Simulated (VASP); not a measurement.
# BaMgF4 (P6/mmm) in VASP: single point with PBE

Aim: the single point of BaMgF4 with PBE.

Everything below comes from runs of VASP 6.6.1. Logs are shortened: lines on timing, memory, paths and dates and some standing lists are left out, and cuts for length are marked.

## Step 1: The cell of the first run

Symmetry: P6/mmm, No. 191, hexagonal system. The conventional cell has a = 3.954 Å, b = 3.954 Å, c = 6.107 Å, α = 90.00°, β = 90.00°, γ = 120.00°. Ba (site symmetry 6/mmm) has 12 F at 2.83 Å and 2 Mg at 3.05 Å within 3.7 Å. Mg (site symmetry 6/mmm) has 12 F at 2.67 Å and 2 Ba at 3.05 Å within 3.5 Å. Within 3.0 Å of F (site symmetry 3m) lie 4 F at 2.28 to 2.75 Å and 3 Mg at 2.67 Å and 3 Ba at 2.83 Å.

## Step 2: Single point, PBE

POSCAR

```
BaMgF4
1.0
    3.9536110743      0.0000000000      0.0000000000
   -1.9768055371      3.4239276270      0.0000000000
    0.0000000000      0.0000000000      6.1070091595
Ba Mg F
1 1 4
Direct
    0.0000000000      0.0000000000      0.5000000000
    0.0000000000      0.0000000000      0.0000000000
    0.3333333333      0.6666666667      0.7747730498
    0.3333333333      0.6666666667      0.2252269502
    0.6666666667      0.3333333333      0.7747730498
    0.6666666667      0.3333333333      0.2252269502
```

INCAR.step1

```
PREC = Accurate
ENCUT = 520
EDIFF = 1E-6
ISMEAR = 0
SIGMA = 0.02
LREAL = False
LASPH = True
NELM = 100
ALGO = Normal
ISIF = 2
LWAVE = False
LCHARG = True
GGA = PE
NBANDS = 29
```

KPOINTS.step1

```
Automatic mesh
0
Gamma
  9 9 4
```

INCAR.step2

```
PREC = Accurate
ENCUT = 520
EDIFF = 1E-6
ISMEAR = -5
SIGMA = 0.02
LREAL = False
LASPH = True
NELM = 100
ALGO = Normal
ISIF = 2
LWAVE = False
LCHARG = False
GGA = PE
LORBIT = 11
NBANDS = 29
NEDOS = 1001
ICHARG = 11
```

KPOINTS.step2

```
Automatic mesh
0
Gamma
  14 14 6
```

Potentials or basis: VASP PAW PBE potentials, release 64 (Ba_sv, Mg, F).

On the command line:

```sh
$ cat potpaw_PBE.64/Ba_sv/POTCAR potpaw_PBE.64/Mg/POTCAR potpaw_PBE.64/F/POTCAR > POTCAR
$ cp INCAR.step1 INCAR
$ cp KPOINTS.step1 KPOINTS
$ mpirun -np 1 vasp_std > vasp.out
$ cp INCAR.step2 INCAR
$ cp KPOINTS.step2 KPOINTS
$ mpirun -np 1 vasp_std > vasp.out
```

OUTCAR:

```text
PREC = Accurate
   ENCUT = 520
   EDIFF = 1E-6
   ISMEAR = -5
   LREAL = False
   LASPH = True
   NELM = 100
   ISIF = 2
   GGA = PE
   LORBIT = 11
   ICHARG = 11

 ion  position               nearest neighbor table
   1  0.000  0.000  0.500-   3 2.83   4 2.83   5 2.83   6 2.83   3 2.83   4 2.83   5 2.83   6 2.83
                             5 2.83   6 2.83   3 2.83   4 2.83   2 3.05   2 3.05
   2  0.000  0.000  0.000-   3 2.67   4 2.67   5 2.67   6 2.67   3 2.67   4 2.67   5 2.67   6 2.67
                             5 2.67   6 2.67   3 2.67   4 2.67   1 3.05   1 3.05
   3  0.333  0.667  0.775-   2 2.67   2 2.67   2 2.67   1 2.83   1 2.83   1 2.83
   4  0.333  0.667  0.225-   2 2.67   2 2.67   2 2.67   1 2.83   1 2.83   1 2.83
   5  0.667  0.333  0.775-   2 2.67   2 2.67   2 2.67   1 2.83   1 2.83   1 2.83
   6  0.667  0.333  0.225-   2 2.67   2 2.67   2 2.67   1 2.83   1 2.83   1 2.83

  LATTYP: Found a hexagonal cell.
 ALAT       =     3.9536110743
 C/A-ratio  =     1.5446661406

  Lattice vectors:

 A1 = (   3.9536110743,   0.0000000000,   0.0000000000)
 A2 = (  -1.9768055371,   3.4239276270,   0.0000000000)
 A3 = (   0.0000000000,   0.0000000000,   6.1070091595)

Analysis of symmetry for initial positions (statically):
=====================================================================
 Subroutine PRICEL returns:
 Original cell was already a primitive cell.

 Routine SETGRP: Setting up the symmetry group for a
 hexagonal supercell.

 Subroutine GETGRP returns: Found 24 space group operations
 (whereof 24 operations were pure point group operations)
 out of a pool of 24 trial point group operations.

The static configuration has the point symmetry D_6h.

Analysis of symmetry for dynamics (positions and initial velocities):
=====================================================================
 Subroutine PRICEL returns:
 Original cell was already a primitive cell.

 Routine SETGRP: Setting up the symmetry group for a
 hexagonal supercell.

 Subroutine GETGRP returns: Found 24 space group operations
 (whereof 24 operations were pure point group operations)
 out of a pool of 24 trial point group operations.

The dynamic configuration has the point symmetry D_6h.

 Subroutine INISYM returns: Found 24 space group operations
 (whereof 24 operations are pure point group operations),
 and found     1 'primitive' translations

----------------------------------------------------------------------------------------

                                     Primitive cell

  volume of cell :      82.6698

  direct lattice vectors                    reciprocal lattice vectors
     3.953611074  0.000000000  0.000000000     0.252933326  0.146031124  0.000000000
    -1.976805537  3.423927627  0.000000000     0.000000000  0.292062248  0.000000000
     0.000000000  0.000000000  6.107009159     0.000000000  0.000000000  0.163746275

  length of vectors
     3.953611074  3.953611074  6.107009159     0.292062248  0.292062248  0.163746275

  position of ions in fractional coordinates (direct lattice)
     0.000000000  0.000000000  0.500000000
     0.000000000  0.000000000  0.000000000
     0.333333333  0.666666667  0.774773050
     0.333333333  0.666666667  0.225226950
     0.666666667  0.333333333  0.774773050
     0.666666667  0.333333333  0.225226950

  ion indices of the primitive-cell ions
   primitive index   ion index
                 1           1
                 2           2
                 3           3
                 4           4
                 5           5
                 6           6

----------------------------------------------------------------------------------------

 KPOINTS: Automatic mesh

Automatic generation of k-mesh.
 Grid dimensions read from file:
 generate k-points for:   14   14    6

 Generating k-lattice:

  Cartesian coordinates                     Fractional coordinates (reciprocal lattice)
     0.018066666  0.010430795  0.000000000     0.071428571  0.000000000  0.000000000
     0.000000000  0.020861589  0.000000000     0.000000000  0.071428571  0.000000000
     0.000000000  0.000000000  0.027291046     0.000000000  0.000000000  0.166666667

  Length of vectors
     0.020861589  0.020861589  0.027291046

  Shift w.r.t. Gamma in fractional coordinates (k-lattice)
     0.000000000  0.000000000  0.000000000

 TETIRR: Found   1218 inequivalent tetrahedra from     7056

 Subroutine IBZKPT returns following result:
 ===========================================

 Found     96 irreducible k-points:

 Following reciprocal coordinates:
            Coordinates               Weight
  0.000000  0.000000  0.000000      1.000000
  0.071429 -0.000000  0.000000      6.000000
  0.142857 -0.000000  0.000000      6.000000
  0.214286 -0.000000  0.000000      6.000000
  0.285714  0.000000  0.000000      6.000000
  0.357143 -0.000000  0.000000      6.000000
[... 16 lines left out ...]
  0.285714  0.285714  0.000000      6.000000
  0.357143  0.285714  0.000000      6.000000
 [... further k-points ...]
   k-points           NKPTS =     96   k-points in BZ     NKDIM =     96   number of bands    NBANDS=     29
   number of dos      NEDOS =   1001   number of ions     NIONS =      6
   total plane-waves  NPLWV =  43200
   dimension x,y,z NGX =    30 NGY =   30 NGZ =   48
   dimension x,y,z NGXF=    60 NGYF=   60 NGZF=   96
   ions per type =               1   1   4
   NGX,Y,Z   is equivalent  to a cutoff of  12.61, 12.61, 13.07 a.u.
   NGXF,Y,Z  is equivalent  to a cutoff of  25.23, 25.23, 26.13 a.u.
 SYSTEM =  unknown system
   PREC   = accura    normal or accurate (medium, high low for compatibility)
   ISTART =      0    job   : 0-new  1-cont  2-samecut
   ICHARG =     11    charge: 1-file 2-atom 10-const
   ISPIN  =      1    spin polarized calculation?
   LNONCOLLINEAR =      F non collinear calculations
   LSORBIT =      F    spin-orbit coupling
   LASPH  =      T    aspherical Exc in radial PAW
   ENCUT  =  520.0 eV  38.22 Ry    6.18 a.u.   7.35  7.35 11.35*2*pi/ulx,y,z
   NELM   =    100;   NELMIN=  2; NELMDL=  0     # of ELM steps
   EDIFF  = 0.1E-05   stopping-criterion for ELM
   LREAL  =      F    real-space projection
   EDIFFG = 0.1E-04   stopping-criterion for IOM
   NSW    =      0    number of steps for IOM
   IBRION =     -1    ionic relax: 0-MD 1-quasi-New 2-CG
   NFREE  =      0    steps in history (QN), initial steepest desc. (CG)
   ISIF   =      2    stress and relaxation
   ISYM   =      2    0-nonsym 1-usesym 2-fastsym
   POTIM  = 0.5000    time-step for ionic-motion
   TEBEG  =    0.0;   TEEND  =   0.0 temperature during run
   PSTRESS=    0.0 pullay stress
   NELECT =      40.0000    total number of electrons
   NUPDOWN=      -1.0000    fix difference up-down
   EMIN   =  10.00;   EMAX   =-10.00  energy-range for DOS
   EFERMI =   0.00;   METHOD = LEGACY
   ISMEAR =    -5;   SIGMA  =   0.02  broadening in eV -4-tet -1-fermi 0-gaus
   EFERMI_NEDOS =   21; number of points for ismear=-14 and -15
   IALGO  =     38    algorithm
   IMIX   =      4    mixing-type and parameters
     AMIX     =   0.40;   BMIX     =  1.00
     AMIX_MAG =   1.60;   BMIX_MAG =  1.00
  volume/ion in A,a.u.               =      13.78        92.98
  Fermi-wavevector in a.u.,A,eV,Ry     =   1.285225  2.428723 22.474145  1.651803
  Thomas-Fermi vector in A             =   2.417372
   LORBIT       =     11    0 simple, 1 ext, 2 COOP (PROOUT), +10 PAW based schemes
   GGA     = PE    functional components
   LHFCALC =     F    Hartree Fock is set to
   AEXX    =    0.0000 exact exchange contribution
   IVDW    =     0    specifies the selected vdW correction
   LEPSILON=     F    determine dielectric tensor
   LRPA    =     F    only Hartree local field effects (RPA)
 non-spin polarized calculation
 Fermi weights with tetrahedron method with Bloechl corrections
  energy-cutoff  :      520.00
  volume of cell :       82.67
 maximum number of plane-waves:      2273
 NGX is ok and might be reduce to    30

 number of electron      39.9999978 magnetization

 Free energy of the ion-electron system (eV)
  ---------------------------------------------------
  ext. energy  EPLUGINS =         0.00000000
  ---------------------------------------------------
  free energy    TOTEN  =       -26.62187986 eV

  energy without entropy =      -26.62187986  energy(sigma->0) =      -26.62187986

 E-fermi :   1.2222     XC(G=0):  -9.9573

 val. band max:        1.2101304610   @ k =   0.3571   0.2857   0.0000
 cond. band min:       3.7105330243   @ k =   0.0000   0.0000   0.0000
 fundamental gap:      2.5004025634
 Fermi energy:         1.2222086023

 k-point     1 :       0.0000    0.0000    0.0000
  band No.  band energies     occupation
      1     -24.4647      2.00000
      2     -20.0360      2.00000
      3     -20.0143      2.00000
      4     -18.5895      2.00000
      5     -18.4597      2.00000
      6      -9.5766      2.00000
[... 21 lines left out ...]
     28      11.8386      0.00000
     29      12.2427      0.00000

 k-point     2 :       0.0714   -0.0000    0.0000
  band No.  band energies     occupation
      1     -24.4551      2.00000
      2     -20.0184      2.00000
      3     -20.0068      2.00000
      4     -18.6092      2.00000
      5     -18.4780      2.00000
      6      -9.5867      2.00000
[... 696 lines left out ...]
 k-point    24 :       0.3571    0.2857    0.0000
  band No.  band energies     occupation
      1     -24.2415      2.00000
      2     -19.5290      2.00000
      3     -19.3883      2.00000
      4     -19.3179      2.00000
      5     -19.1932      2.00000
      6      -9.8830      2.00000
[... 21 lines left out ...]
     28      10.6693      0.00000
     29      10.7864      0.00000

 [... further k-points ...]

------------------------ aborting loop because EDIFF is reached ----------------------------------------

  FORCE on cell =-STRESS in cart. coord.  units (eV):
  Direction    XX          YY          ZZ          XY          YZ          ZX
  --------------------------------------------------------------------------------------
  -------------------------------------------------------------------------------------
  Total        0.2922930      0.2922930      0.3843310      0.0000000      0.0000000      0.0000000
  in kB        5.6647654      5.6647654      7.4485009      0.0000000      0.0000000      0.0000000
  external PRESSURE =       6.2593439 kB  Pullay stress =       0.0000000 kB

 VOLUME and BASIS-vectors are now :
 -----------------------------------------------------------------------------
  energy-cutoff  :      520.00
  volume of cell :       82.67
      direct lattice vectors                 reciprocal lattice vectors
     3.953611074  0.000000000  0.000000000     0.252933326  0.146031124  0.000000000
    -1.976805537  3.423927627  0.000000000     0.000000000  0.292062248  0.000000000
     0.000000000  0.000000000  6.107009159     0.000000000  0.000000000  0.163746275

 POSITION                                       TOTAL-FORCE (eV/Angst)
 -----------------------------------------------------------------------------------
      0.00000      0.00000      3.05350         0.000000      0.000000      0.000000
      0.00000      0.00000      0.00000         0.000000      0.000000      0.000000
     -0.00000      2.28262      4.73155        -0.000000      0.000000      0.063475
     -0.00000      2.28262      1.37546        -0.000000      0.000000     -0.063475
      1.97681      1.14131      4.73155         0.000000     -0.000000      0.063475
      1.97681      1.14131      1.37546         0.000000     -0.000000     -0.063475
 -----------------------------------------------------------------------------------
    total drift:                                0.000000      0.000000     -0.000000

  FREE ENERGIE OF THE ION-ELECTRON SYSTEM (eV)
  ---------------------------------------------------
  free  energy   TOTEN  =       -26.6218798597 eV

  energy  without entropy=      -26.6218798597  energy(sigma->0) =      -26.62187986

 total charge

# of ion       s       p       d       tot
------------------------------------------
    1        2.001   5.631   0.260   7.892
    2        0.074   0.051   0.016   0.141
    3        1.742   4.334   0.000   6.076
    4        1.742   4.334   0.000   6.076
    5        1.742   4.334   0.000   6.076
    6        1.742   4.334   0.000   6.076
--------------------------------------------------
tot          9.043  23.019   0.276  32.337
```

Wall time 1.7 min (1 thread of Intel Xeon 6975P-C (Granite Rapids), shared host); peak memory 0.35 GiB.

What came out:

```
Valence electrons inside the program's atomic spheres : Ba 7.89; Mg 0.14; F 6.08
```

Levels at points of the mesh, in eV from the valence-band top:
```csv
k point,band 16,band 17,band 18,band 19,band 20,band 21,band 22,band 23,band 24,band 25
"(0.00, 0.00, 0.00)",-1.13,-1.13,-0.94,-0.89,-0.89,2.50,4.80,6.76,6.76,8.30
"(0.50, 0.00, 0.00)",-1.35,-1.14,-1.11,-0.41,-0.25,3.68,5.75,7.75,8.27,8.62
"(0.00, 0.00, 0.50)",-1.31,-1.31,-1.25,-0.71,-0.71,4.04,4.12,6.51,6.84,6.84
"(0.50, 0.00, 0.50)",-1.71,-1.35,-1.00,-0.35,-0.32,4.88,4.96,6.56,6.85,8.59
```

Caveat: spin-orbit coupling is left out, which moves the levels of the heavy elements.
